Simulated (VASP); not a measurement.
# ScAl3N4 in VASP: single point with HSE06

Aim: the single point of ScAl3N4 with HSE06.

Everything below comes from runs of VASP 6.6.1. Logs are shortened: lines on timing, memory, paths and dates and some standing lists are left out, and cuts for length are marked.

### 1 The cell of the first run

The typed cell holds 16 atoms: a = 6.497 Å, b = 6.446 Å, c = 5.081 Å, α = 90.00°, β = 89.74°, γ = 119.74°.

### 2 Single point, HSE06

Input file POSCAR:

```
ScAl3N4
1.0
    6.4971700000      0.0297900000      0.0146300000
   -3.2227900000      5.5820300000      0.0000000000
    0.0117000000      0.0067600000      5.0809400000
N Al Sc
8 6 2
Direct
    0.1652000000      0.3314800000      0.4105200000
    0.3562100000      0.1769800000      0.8717600000
    0.1652000000      0.8314800000      0.4105100000
    0.3562100000      0.6769800000      0.8717600000
    0.6680100000      0.3328800000      0.3760200000
    0.8120900000      0.1549200000      0.8746000000
    0.6680100000      0.8328800000      0.3760300000
    0.8121000000      0.6549300000      0.8746000000
    0.3405500000      0.1691500000      0.5004100000
    0.3405400000      0.6691500000      0.5004000000
    0.6663800000      0.3320700000      0.9961400000
    0.8271200000      0.1624400000      0.4986900000
    0.6663800000      0.8320700000      0.9961500000
    0.8271200000      0.6624400000      0.4986900000
    0.1660400000      0.3319000000      0.9887100000
    0.1660400000      0.8319000000      0.9887300000
```

Input file INCAR.step1:

```
PREC = Accurate ; ENCUT = 520
EDIFF = 1E-5 ; ISMEAR = -1
SIGMA = 0.01 ; LREAL = Auto
LASPH = True ; NELM = 60
ALGO = Normal ; ISIF = 2
LWAVE = True ; LCHARG = False
NBANDS = 54 ; GGA = PE
LUSENCCL = False
```

Input file INCAR.step2:

```
PREC = Accurate ; ENCUT = 520
EDIFF = 1E-6 ; ISMEAR = -1
SIGMA = 0.01 ; LREAL = Auto
LASPH = True ; NELM = 60
ALGO = Normal ; ISIF = 2
LWAVE = False ; LCHARG = False
GGA = PE ; LHFCALC = True
HFSCREEN = 0.2079 ; PRECFOCK = Fast
NBANDS = 54 ; ISTART = 1
LUSENCCL = False
```

Input file KPOINTS:

```
Automatic mesh
0
Gamma
  2 2 2
```

Potentials or basis: VASP PAW PBE potentials, release 64 (N, Al, Sc_sv).

Command:

```console
$ cat potpaw_PBE.64/N/POTCAR potpaw_PBE.64/Al/POTCAR potpaw_PBE.64/Sc_sv/POTCAR > POTCAR
$ cp INCAR.step1 INCAR
$ mpirun -np 1 vasp_std > vasp.out
$ cp INCAR.step2 INCAR
$ mpirun -np 1 vasp_std > vasp.out
```

OUTCAR:

```text
PREC = Accurate
   ENCUT = 520
   EDIFF = 1E-6
   ISMEAR = -1
   LREAL = Auto
   LASPH = True
   NELM = 60
   ISIF = 2
   GGA = PE
   LHFCALC = True
   HFSCREEN = 0.2079
   PRECFOCK = Fast
   ISTART = 1

 ion  position               nearest neighbor table
   1  0.165  0.331  0.411-  10 1.95   9 1.95  12 1.96  15 2.14
   2  0.356  0.177  0.872-  11 1.86   9 1.89  16 2.02  15 2.02
   3  0.165  0.831  0.411-  10 1.95   9 1.95  14 1.96  16 2.14
   4  0.356  0.677  0.872-  13 1.86  10 1.89  15 2.02  16 2.02
   5  0.668  0.333  0.376-  11 1.93  12 1.95  14 1.95   9 1.95
   6  0.812  0.155  0.875-  13 1.91  11 1.91  12 1.91  15 2.08
   7  0.668  0.833  0.376-  13 1.93  14 1.95  12 1.95  10 1.95
   8  0.812  0.655  0.875-  11 1.91  13 1.91  14 1.91  16 2.08
   9  0.341  0.169  0.500-   2 1.89   3 1.95   1 1.95   5 1.95  15 3.11  16 3.11  11 3.13  11 3.15
                            12 3.18  14 3.18  16 3.22  15 3.22  10 3.22  10 3.22  14 3.31  12 3.31
  10  0.341  0.669  0.500-   4 1.89   1 1.95   3 1.95   7 1.95  15 3.11  16 3.11  13 3.13  13 3.15
                            12 3.18  14 3.18  16 3.22  15 3.22   9 3.22   9 3.22  12 3.31  14 3.31
  11  0.666  0.332  0.996-   2 1.86   8 1.91   6 1.91   5 1.93   9 3.13  14 3.13  12 3.13   9 3.15
                            12 3.16  14 3.16  13 3.22  13 3.22  16 3.25  15 3.25  16 3.25  15 3.25
  12  0.827  0.162  0.499-   6 1.91   5 1.95   7 1.95   1 1.96  11 3.13  13 3.13  15 3.15  13 3.16
                            11 3.16   9 3.18  10 3.18  15 3.21  14 3.22  14 3.22  10 3.31   9 3.31
  13  0.666  0.832  0.996-   4 1.86   6 1.91   8 1.91   7 1.93  10 3.13  12 3.13  14 3.13  10 3.15
                            14 3.16  12 3.16  11 3.22  11 3.22  16 3.25  15 3.25  16 3.25  15 3.25
  14  0.827  0.662  0.499-   8 1.91   7 1.95   5 1.95   3 1.96  11 3.13  13 3.13  16 3.15  13 3.16
                            11 3.16   9 3.18  10 3.18  16 3.21  12 3.22  12 3.22  10 3.31   9 3.31
  15  0.166  0.332  0.989-   4 2.02   2 2.02   6 2.08   1 2.14   9 3.11  10 3.11  12 3.15  12 3.21
                            10 3.22   9 3.22  16 3.22  16 3.22  13 3.25  11 3.25  11 3.25  13 3.25
  16  0.166  0.832  0.989-   2 2.02   4 2.02   8 2.08   3 2.14   9 3.11  10 3.11  14 3.15  14 3.21
                            10 3.22   9 3.22  15 3.22  15 3.22  11 3.25  13 3.25  11 3.25  13 3.25

  LATTYP: Found a base centered monoclinic cell.
 ALAT       =    11.2832534733
 B/A-ratio  =     0.5712514391
 C/A-ratio  =     0.4503096540
 COS(beta)  =    -0.0052526445

  Lattice vectors:

 A1 = (  -6.4971700000,  -0.0297900000,  -0.0146300000)
 A2 = (  -3.2743800000,  -5.6118200000,  -0.0146300000)
 A3 = (   0.0117000000,   0.0067600000,   5.0809400000)

Analysis of symmetry for initial positions (statically):
=====================================================================
[... 153 lines left out ...]
   IMIX   =      1    mixing-type and parameters
     AMIX     =   0.40;   BMIX     =  1.00
     AMIX_MAG =   1.60;   BMIX_MAG =  1.00
  volume/ion in A,a.u.               =      11.55        77.93
  Fermi-wavevector in a.u.,A,eV,Ry     =   1.238520  2.340463 20.870403  1.533931
  Thomas-Fermi vector in A             =   2.373042
   LORBIT       =      0    0 simple, 1 ext, 2 COOP (PROOUT), +10 PAW based schemes
   GGA     = PE    functional components
   LHFCALC =     T    Hartree Fock is set to
   PRECFOCK=fast      Normal, Fast or Accurate (Low or Medium for compatibility)
   ENCUT4O =  -1.0   cutoff for four orbital integrals eV
   NKREDX  =     1    reduce k-point grid by
   NKREDY  =     1    reduce k-point grid by
   NKREDZ  =     1    reduce k-point grid by
   AEXX    =    0.2500 exact exchange contribution
   HFSCREEN=    0.2079 screening length (either q_TF or 0.3 A-1)
   HFSCREENC=   0.2079 screening length for correlation (either q_TF or 0.3 A-1)
   ENCUTFOCK=  -1.0 apply spherical cutoff to Coloumb kernel
   IVDW    =     0    specifies the selected vdW correction
   LEPSILON=     F    determine dielectric tensor
   LRPA    =     F    only Hartree local field effects (RPA)
 non-spin polarized calculation
  energy-cutoff  :      520.00
  volume of cell :      184.76
 maximum number of plane-waves:      4990
  NGX = 28; NGY = 28; NGZ = 20

 number of electron      80.0000013 magnetization

 Free energy of the ion-electron system (eV)
  ---------------------------------------------------
  ext. energy  EPLUGINS =         0.00000000
  ---------------------------------------------------
  free energy    TOTEN  =      -146.06764441 eV

  energy without entropy =     -146.06764441  energy(sigma->0) =     -146.06764441

 E-fermi :   4.4579     XC(G=0):  -8.8585

 val. band max:        4.1260770778   @ k =   0.0000   0.0000   0.5000
 cond. band min:       8.9542629367   @ k =   0.0000   0.0000   0.0000
 fundamental gap:      4.8281858589
 Fermi energy:         4.4579196024

 k-point     1 :       0.0000    0.0000    0.0000
  band No.  band energies     occupation
      1     -46.3440      2.00000
      2     -46.3123      2.00000
      3     -23.8284      2.00000
      4     -23.5738      2.00000
      5     -23.5474      2.00000
      6     -23.5121      2.00000
[... 429 lines left out ...]
     51      12.7140      0.00000
     52      12.7141      0.00000
 [bands above 52 left out]

------------------------ aborting loop because EDIFF is reached ----------------------------------------

  FORCE on cell =-STRESS in cart. coord.  units (eV):
  Direction    XX          YY          ZZ          XY          YZ          ZX
  --------------------------------------------------------------------------------------
  -------------------------------------------------------------------------------------
  Total       -4.7635747     -4.6088277     -4.5547118     -0.1394441     -0.0449446     -0.0715091
  in kB      -41.3083601    -39.9664379    -39.4971604     -1.2092193     -0.3897469     -0.6201064
  external PRESSURE =     -40.2573195 kB  Pullay stress =       0.0000000 kB

 VOLUME and BASIS-vectors are now :
 -----------------------------------------------------------------------------
  energy-cutoff  :      520.00
  volume of cell :      184.76
      direct lattice vectors                 reciprocal lattice vectors
     6.497170000  0.029790000  0.014630000     0.153507861  0.088627901 -0.000471402
    -3.222790000  5.582030000  0.000000000    -0.000818701  0.178673619 -0.000235833
     0.011700000  0.006760000  5.080940000    -0.000442009 -0.000255194  0.196815333

 POSITION                                       TOTAL-FORCE (eV/Angst)
 -----------------------------------------------------------------------------------
      0.00985      1.85803      2.08824         0.009645      0.004817      0.046963
      1.75419      1.00441      4.43457         0.087868      0.050696     -0.088203
     -1.60155      4.64904      2.08819         0.009546      0.005024      0.047844
      0.14279      3.79543      4.43457         0.087532      0.050900     -0.088246
      3.27177      1.88059      1.92031        -0.007608     -0.004218     -0.020371
      4.78724      0.89487      4.45567        -0.056600     -0.032459     -0.036547
[... 8 lines left out ...]
      0.02071      1.86431      5.02601         0.049831      0.028298      0.003789
     -1.59068      4.65532      5.02611         0.050165      0.028457      0.002468
 -----------------------------------------------------------------------------------
    total drift:                               -0.001434      0.003806     -0.013302

  FREE ENERGIE OF THE ION-ELECTRON SYSTEM (eV)
  ---------------------------------------------------
  free  energy   TOTEN  =      -146.0676444110 eV

  energy  without entropy=     -146.0676444110  energy(sigma->0) =     -146.06764441
```

OUTCAR.step1:

```text
PREC = Accurate
   ENCUT = 520
   EDIFF = 1E-5
   ISMEAR = -1
   LREAL = Auto
[... 700 lines left out ...]
      3.27177      1.88059      1.92031        -0.013113     -0.007426      0.009284
      4.78724      0.89487      4.45567        -0.055197     -0.031728     -0.029369
[... 8 lines left out ...]
      0.02071      1.86431      5.02601        -0.003448     -0.002482      0.089016
     -1.59068      4.65532      5.02611        -0.003047     -0.002564      0.087702
 -----------------------------------------------------------------------------------
    total drift:                               -0.004057      0.003652     -0.002420

  FREE ENERGIE OF THE ION-ELECTRON SYSTEM (eV)
  ---------------------------------------------------
  free  energy   TOTEN  =      -123.9839903329 eV

  energy  without entropy=     -123.9839903329  energy(sigma->0) =     -123.98399033
```

Run time: 12 min. Hardware: 1 × NVIDIA H100 80GB with 1 thread of AMD EPYC 7R13 (Zen 3), shared host; peak memory 1.4 GiB.

What came out:

```
Free energy            : -146.0676 eV
Pressure               : -4.0 GPa
Largest force          : 0.134 eV/Å
Band gap on the k mesh : 4.83 eV
```

Forces in eV/Å, atoms in the order of the input:
```
N    0.010  0.005  0.047
N    0.088  0.051 -0.088
N    0.010  0.005  0.048
N    0.088  0.051 -0.088
N   -0.008 -0.004 -0.020
N   -0.057 -0.032 -0.037
N   -0.008 -0.004 -0.021
N   -0.057 -0.033 -0.036
Al   0.004  0.003  0.107
Al   0.005  0.002  0.108
Al  -0.080 -0.045 -0.069
Al  -0.007 -0.005  0.057
Al  -0.080 -0.045 -0.070
Al  -0.007 -0.004  0.057
Sc   0.050  0.028  0.004
Sc   0.050  0.028  0.002
```

Levels at points of the mesh, in eV from the valence-band top:
| k point | band 36 | band 37 | band 38 | band 39 | band 40 | band 41 | band 42 | band 43 | band 44 | band 45 |
| --- | --- | --- | --- | --- | --- | --- | --- | --- | --- | --- |
| (0.00, 0.00, 0.00) | -0.72 | -0.55 | -0.40 | -0.11 | -0.11 | 4.83 | 5.38 | 5.67 | 5.70 | 5.94 |
| (0.50, 0.00, 0.00) | -0.72 | -0.35 | -0.29 | -0.16 | -0.16 | 5.46 | 5.77 | 6.07 | 6.31 | 6.43 |
| (0.00, 0.50, 0.00) | -0.81 | -0.44 | -0.44 | -0.27 | -0.27 | 5.58 | 5.58 | 5.85 | 5.85 | 6.62 |
| (0.50, 0.50, 0.00) | -0.81 | -0.44 | -0.44 | -0.27 | -0.27 | 5.58 | 5.58 | 5.85 | 5.85 | 6.62 |
| (0.00, 0.00, 0.50) | -0.89 | -0.85 | -0.47 | -0.43 | 0.00 | 5.30 | 5.65 | 6.20 | 6.24 | 6.24 |
| (0.50, 0.00, 0.50) | -0.80 | -0.76 | -0.32 | -0.21 | -0.12 | 5.44 | 6.03 | 6.37 | 6.54 | 6.55 |
| (0.00, 0.50, 0.50) | -0.90 | -0.66 | -0.66 | -0.19 | -0.19 | 5.50 | 5.50 | 6.56 | 6.56 | 6.71 |
| (0.50, 0.50, 0.50) | -0.90 | -0.66 | -0.66 | -0.19 | -0.19 | 5.50 | 5.50 | 6.56 | 6.56 | 6.71 |

Caveat: the k points lie up to 0.62 Å⁻¹ apart; the PAW data sets were made with another functional, which shifts forces and pressure a little. A k mesh can miss the band edges.
